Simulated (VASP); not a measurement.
# RbLuO2 (R-3m) in VASP: a series of runs, part 2 of 2

VASP 6.6.1. The steps go on from the part before.

### 3 Single point, PBEsol

File INCAR:

```
SYSTEM = RbLuO2
PREC = Accurate ; ENCUT = 520
EDIFF = 1E-6 ; ISMEAR = 0
SIGMA = 0.01 ; LREAL = .FALSE.
LASPH = .TRUE. ; NELM = 100
ALGO = Normal ; ISIF = 2
LWAVE = .FALSE. ; LCHARG = .TRUE.
GGA = PS ; LELF = .TRUE.
LVHAR = .TRUE. ; NBANDS = 31
```

File KPOINTS:

```
Automatic mesh
0
G
  8 8 8
  0 0 0
```

File POSCAR:

```
RbLuO2
1.0
    1.7038590935      0.9837235063      6.4880086296
   -1.7038590935      0.9837235063      6.4880086296
    0.0000000000     -1.9674470125      6.4880086296
Rb Lu O
1 1 2
Direct
    0.0000000000      0.0000000000      0.0000000000
    0.5000000000      0.5000000000      0.5000000000
    0.2244446629      0.2244446629      0.2244446629
    0.7755553371      0.7755553371      0.7755553371
```

Potentials or basis: VASP PAW PBE potentials, release 64 (Rb_sv, Lu, O).

Launch:

```bash
cat potpaw_PBE.64/Rb_sv/POTCAR potpaw_PBE.64/Lu/POTCAR potpaw_PBE.64/O/POTCAR > POTCAR
mpirun -np 1 vasp_std > vasp.out
```

OUTCAR:

```text
SYSTEM = RbLuO2
   PREC = Accurate
   ENCUT = 520
   EDIFF = 1E-6
   ISMEAR = 0
   LREAL = .FALSE.
   LASPH = .TRUE.
   NELM = 100
   ISIF = 2
   GGA = PS

 ion  position               nearest neighbor table
   1  0.000  0.000  0.000-   4 2.89   3 2.89   4 2.89   4 2.89   3 2.89   3 2.89   2 3.79   2 3.79
                             2 3.79   2 3.79   2 3.79   2 3.79
   2  0.500  0.500  0.500-   3 2.27   4 2.27   3 2.27   3 2.27   4 2.27   4 2.27   1 3.79   1 3.79
                             1 3.79   1 3.79   1 3.79   1 3.79
   3  0.224  0.224  0.224-   2 2.27   2 2.27   2 2.27   1 2.89   1 2.89   1 2.89
   4  0.776  0.776  0.776-   2 2.27   2 2.27   2 2.27   1 2.89   1 2.89   1 2.89

  LATTYP: Found a trigonal (rhomboedric) cell.
 ALAT       =     6.7797569075
 COS(alpha) =     0.8736808764

  Lattice vectors:

 A1 = (   1.7038590935,   0.9837235063,   6.4880086296)
 A2 = (  -1.7038590935,   0.9837235063,   6.4880086296)
 A3 = (   0.0000000000,  -1.9674470125,   6.4880086296)

Analysis of symmetry for initial positions (statically):
=====================================================================
 Subroutine PRICEL returns:
 Original cell was already a primitive cell.

[... 176 lines left out ...]
 cond. band min:       4.5277595562   @ k =   0.5000   0.5000   0.0000
 fundamental gap:      3.2271823347
 Fermi energy:         1.4044121193

 k-point     1 :       0.0000    0.0000    0.0000
  band No.  band energies     occupation
      1     -51.9499      2.00000
      2     -24.7827      2.00000
      3     -23.0211      2.00000
      4     -22.4586      2.00000
      5     -22.4586      2.00000
      6     -14.9133      2.00000
[... 805 lines left out ...]
     30       9.5402      0.00000
     31      11.1175      0.00000

 [... further k-points ...]

------------------------ aborting loop because EDIFF is reached ----------------------------------------

  FORCE on cell =-STRESS in cart. coord.  units (eV):
  Direction    XX          YY          ZZ          XY          YZ          ZX
  --------------------------------------------------------------------------------------
  -------------------------------------------------------------------------------------
  Total       -0.5436688     -0.5436688     -0.6240821      0.0000000     -0.0000000     -0.0000000
  in kB      -13.3498247    -13.3498247    -15.3243813      0.0000000     -0.0000000     -0.0000000
  external PRESSURE =     -14.0080102 kB  Pullay stress =       0.0000000 kB

 VOLUME and BASIS-vectors are now :
 -----------------------------------------------------------------------------
  energy-cutoff  :      520.00
  volume of cell :       65.25
      direct lattice vectors                 reciprocal lattice vectors
     1.703859093  0.983723506  6.488008630     0.293451496  0.169424300  0.051376833
    -1.703859093  0.983723506  6.488008630    -0.293451496  0.169424300  0.051376833
     0.000000000 -1.967447013  6.488008630     0.000000000 -0.338848600  0.051376833

 POSITION                                       TOTAL-FORCE (eV/Angst)
 -----------------------------------------------------------------------------------
      0.00000      0.00000      0.00000         0.000000     -0.000000      0.000000
      0.00000      0.00000      9.73201         0.000000      0.000000      0.000000
      0.00000      0.00000      4.36860         0.000000      0.000000      0.052663
      0.00000      0.00000     15.09543         0.000000     -0.000000     -0.052663
 -----------------------------------------------------------------------------------
    total drift:                                0.000000      0.000000      0.000000

  FREE ENERGIE OF THE ION-ELECTRON SYSTEM (eV)
  ---------------------------------------------------
  free  energy   TOTEN  =       -27.3461531705 eV

  energy  without entropy=      -27.3461531705  energy(sigma->0) =      -27.34615317
```

stdout:

```text
POSCAR found type information on POSCAR RbLuO
 POSCAR found :  3 types and       4 ions
 scaLAPACK will be used
 -----------------------------------------------------------------------------
|                                                                             |
|                                                                             |
|     You enforced a specific xc type in the INCAR file but a different       |
|     I HOPE YOU KNOW WHAT YOU ARE DOING!                                     |
|                                                                             |
 -----------------------------------------------------------------------------

 LDA part: xc-table for (Slater+PW92), standard interpolation
 POSCAR, INCAR and KPOINTS ok, starting setup
 FFT: planning ... GRIDC
 FFT: planning ... GRID_SOFT
 FFT: planning ... GRID
 WAVECAR not read
 entering main loop
```

Run time: 4.6 min. Hardware: 1 thread of Intel Xeon 6975P-C (Granite Rapids), shared host; peak memory 0.45 GiB.

What came out:

```yaml
Free_energy: -27.3462 eV
Pressure: -1.4 GPa
Largest_force: 0.053 eV/Å
Band_gap_on_the_k_mesh: 3.23 eV, indirect (least direct gap 3.28 eV)
```

Forces on the atoms (eV/Å):
```
Rb   0.000  0.000  0.000
Lu   0.000  0.000  0.000
O    0.000  0.000  0.053
O    0.000  0.000 -0.053
```

Levels at points of the mesh, in eV from the valence-band top:
```tsv
k point	band 21	band 22	band 23	band 24	band 25	band 26
(0.00, 0.00, 0.00)	-0.10	0.00	0.00	3.28	4.94	6.19
(0.50, 0.00, 0.00)	-1.30	-0.71	-0.59	4.26	4.72	7.02
(0.50, 0.50, 0.00)	-1.36	-0.49	-0.32	3.23	5.99	6.63
(0.50, 0.50, 0.50)	-0.67	-0.06	-0.06	4.08	5.16	6.40
```

Caveat: the PAW data sets were made with another functional, which shifts forces and pressure a little; spin-orbit coupling is left out, which moves the levels of the heavy elements. A hybrid or GW would open this gap; PBEsol tends to underestimate it.

### 4 Single point, PBEsol

This run uses another cell than the first one, of 15.94 Å³/atom, 0.977 times its volume.

File INCAR:

```
PREC = Accurate
ENCUT = 520
EDIFF = 1E-7
ISMEAR = -1
SIGMA = 0.1
LREAL = F
LASPH = T
NELM = 100
ALGO = Normal
ISIF = 2
LWAVE = F
LCHARG = F
GGA = PS
NBANDS = 31
```

File KPOINTS:

```
regular mesh
0
Gamma
  10 10 10
```

File POSCAR:

```
RbLuO2
1.0
    1.6924724643      0.9771494328      6.4273208736
   -1.6924724643      0.9771494328      6.4273208736
    0.0000000000     -1.9542988657      6.4273208736
Rb Lu O
1 1 2
Direct
    0.0000000000      0.0000000000      0.0000000000
    0.5000000000      0.5000000000      0.5000000000
    0.2250086544      0.2250086544      0.2250086544
    0.7749913456      0.7749913456      0.7749913456
```

Potentials or basis: VASP PAW PBE potentials, release 64 (Rb_sv, Lu, O).

Launch:

```bash
cat potpaw_PBE.64/Rb_sv/POTCAR potpaw_PBE.64/Lu/POTCAR potpaw_PBE.64/O/POTCAR > POTCAR
mpirun -np 1 vasp_std > vasp.out
```

OUTCAR:

```text
PREC = Accurate
   ENCUT = 520
   EDIFF = 1E-7
   ISMEAR = -1
   LREAL = F
   LASPH = T
   NELM = 100
   ISIF = 2
   GGA = PS

 ion  position               nearest neighbor table
   1  0.000  0.000  0.000-   4 2.86   3 2.86   4 2.86   4 2.86   3 2.86   3 2.86   2 3.76   2 3.76
                             2 3.76   2 3.76   2 3.76   2 3.76
   2  0.500  0.500  0.500-   3 2.25   4 2.25   3 2.25   3 2.25   4 2.25   4 2.25   1 3.76   1 3.76
                             1 3.76   1 3.76   1 3.76   1 3.76
   3  0.225  0.225  0.225-   2 2.25   2 2.25   2 2.25   1 2.86   1 2.86   1 2.86
[... 1020 lines left out ...]
  -------------------------------------------------------------------------------------
  Total        0.2764689      0.2764689      0.2169729     -0.0000000     -0.0000000      0.0000000
  in kB        6.9453335      6.9453335      5.4507001     -0.0000000     -0.0000000      0.0000000
  external PRESSURE =       6.4471224 kB  Pullay stress =       0.0000000 kB

 VOLUME and BASIS-vectors are now :
 -----------------------------------------------------------------------------
  energy-cutoff  :      520.00
  volume of cell :       63.78
      direct lattice vectors                 reciprocal lattice vectors
     1.692472464  0.977149433  6.427320874     0.295425781  0.170564154  0.051861941
    -1.692472464  0.977149433  6.427320874    -0.295425781  0.170564154  0.051861941
     0.000000000 -1.954298866  6.427320874     0.000000000 -0.341128309  0.051861941

 POSITION                                       TOTAL-FORCE (eV/Angst)
 -----------------------------------------------------------------------------------
      0.00000      0.00000      0.00000         0.000000     -0.000000      0.000000
      0.00000     -0.00000      9.64098         0.000000     -0.000000      0.000000
      0.00000     -0.00000      4.33861         0.000000     -0.000000      0.055669
      0.00000     -0.00000     14.94335         0.000000      0.000000     -0.055669
 -----------------------------------------------------------------------------------
    total drift:                                0.000000      0.000000      0.000000

  FREE ENERGIE OF THE ION-ELECTRON SYSTEM (eV)
  ---------------------------------------------------
  free  energy   TOTEN  =       -27.3499612923 eV

  energy  without entropy=      -27.3499612685  energy(sigma->0) =      -27.34996128
```

stdout:

```text
POSCAR found type information on POSCAR RbLuO
 POSCAR found :  3 types and       4 ions
 scaLAPACK will be used
 -----------------------------------------------------------------------------
|                                                                             |
|                                                                             |
|     You enforced a specific xc type in the INCAR file but a different       |
|     I HOPE YOU KNOW WHAT YOU ARE DOING!                                     |
|                                                                             |
 -----------------------------------------------------------------------------

 LDA part: xc-table for (Slater+PW92), standard interpolation
 POSCAR, INCAR and KPOINTS ok, starting setup
 FFT: planning ... GRIDC
 FFT: planning ... GRID_SOFT
 FFT: planning ... GRID
 WAVECAR not read
 entering main loop
```

It took 8.7 min on 1 thread of Intel Xeon 6975P-C (Granite Rapids), shared host; peak memory 0.53 GiB.

What came out:

| Item | Value |
| --- | --- |
| Free energy | -27.3500 eV |
| Pressure | 0.6 GPa |
| Largest force | 0.056 eV/Å |
| Band gap on the k mesh | 3.21 eV, indirect (least direct gap 3.44 eV) |

Forces on the atoms (eV/Å):
```
Rb   0.000  0.000  0.000
Lu   0.000  0.000  0.000
O    0.000  0.000  0.056
O    0.000  0.000 -0.056
```

Caveat: the PAW data sets were made with another functional, which shifts forces and pressure a little; spin-orbit coupling is left out, which moves the levels of the heavy elements.
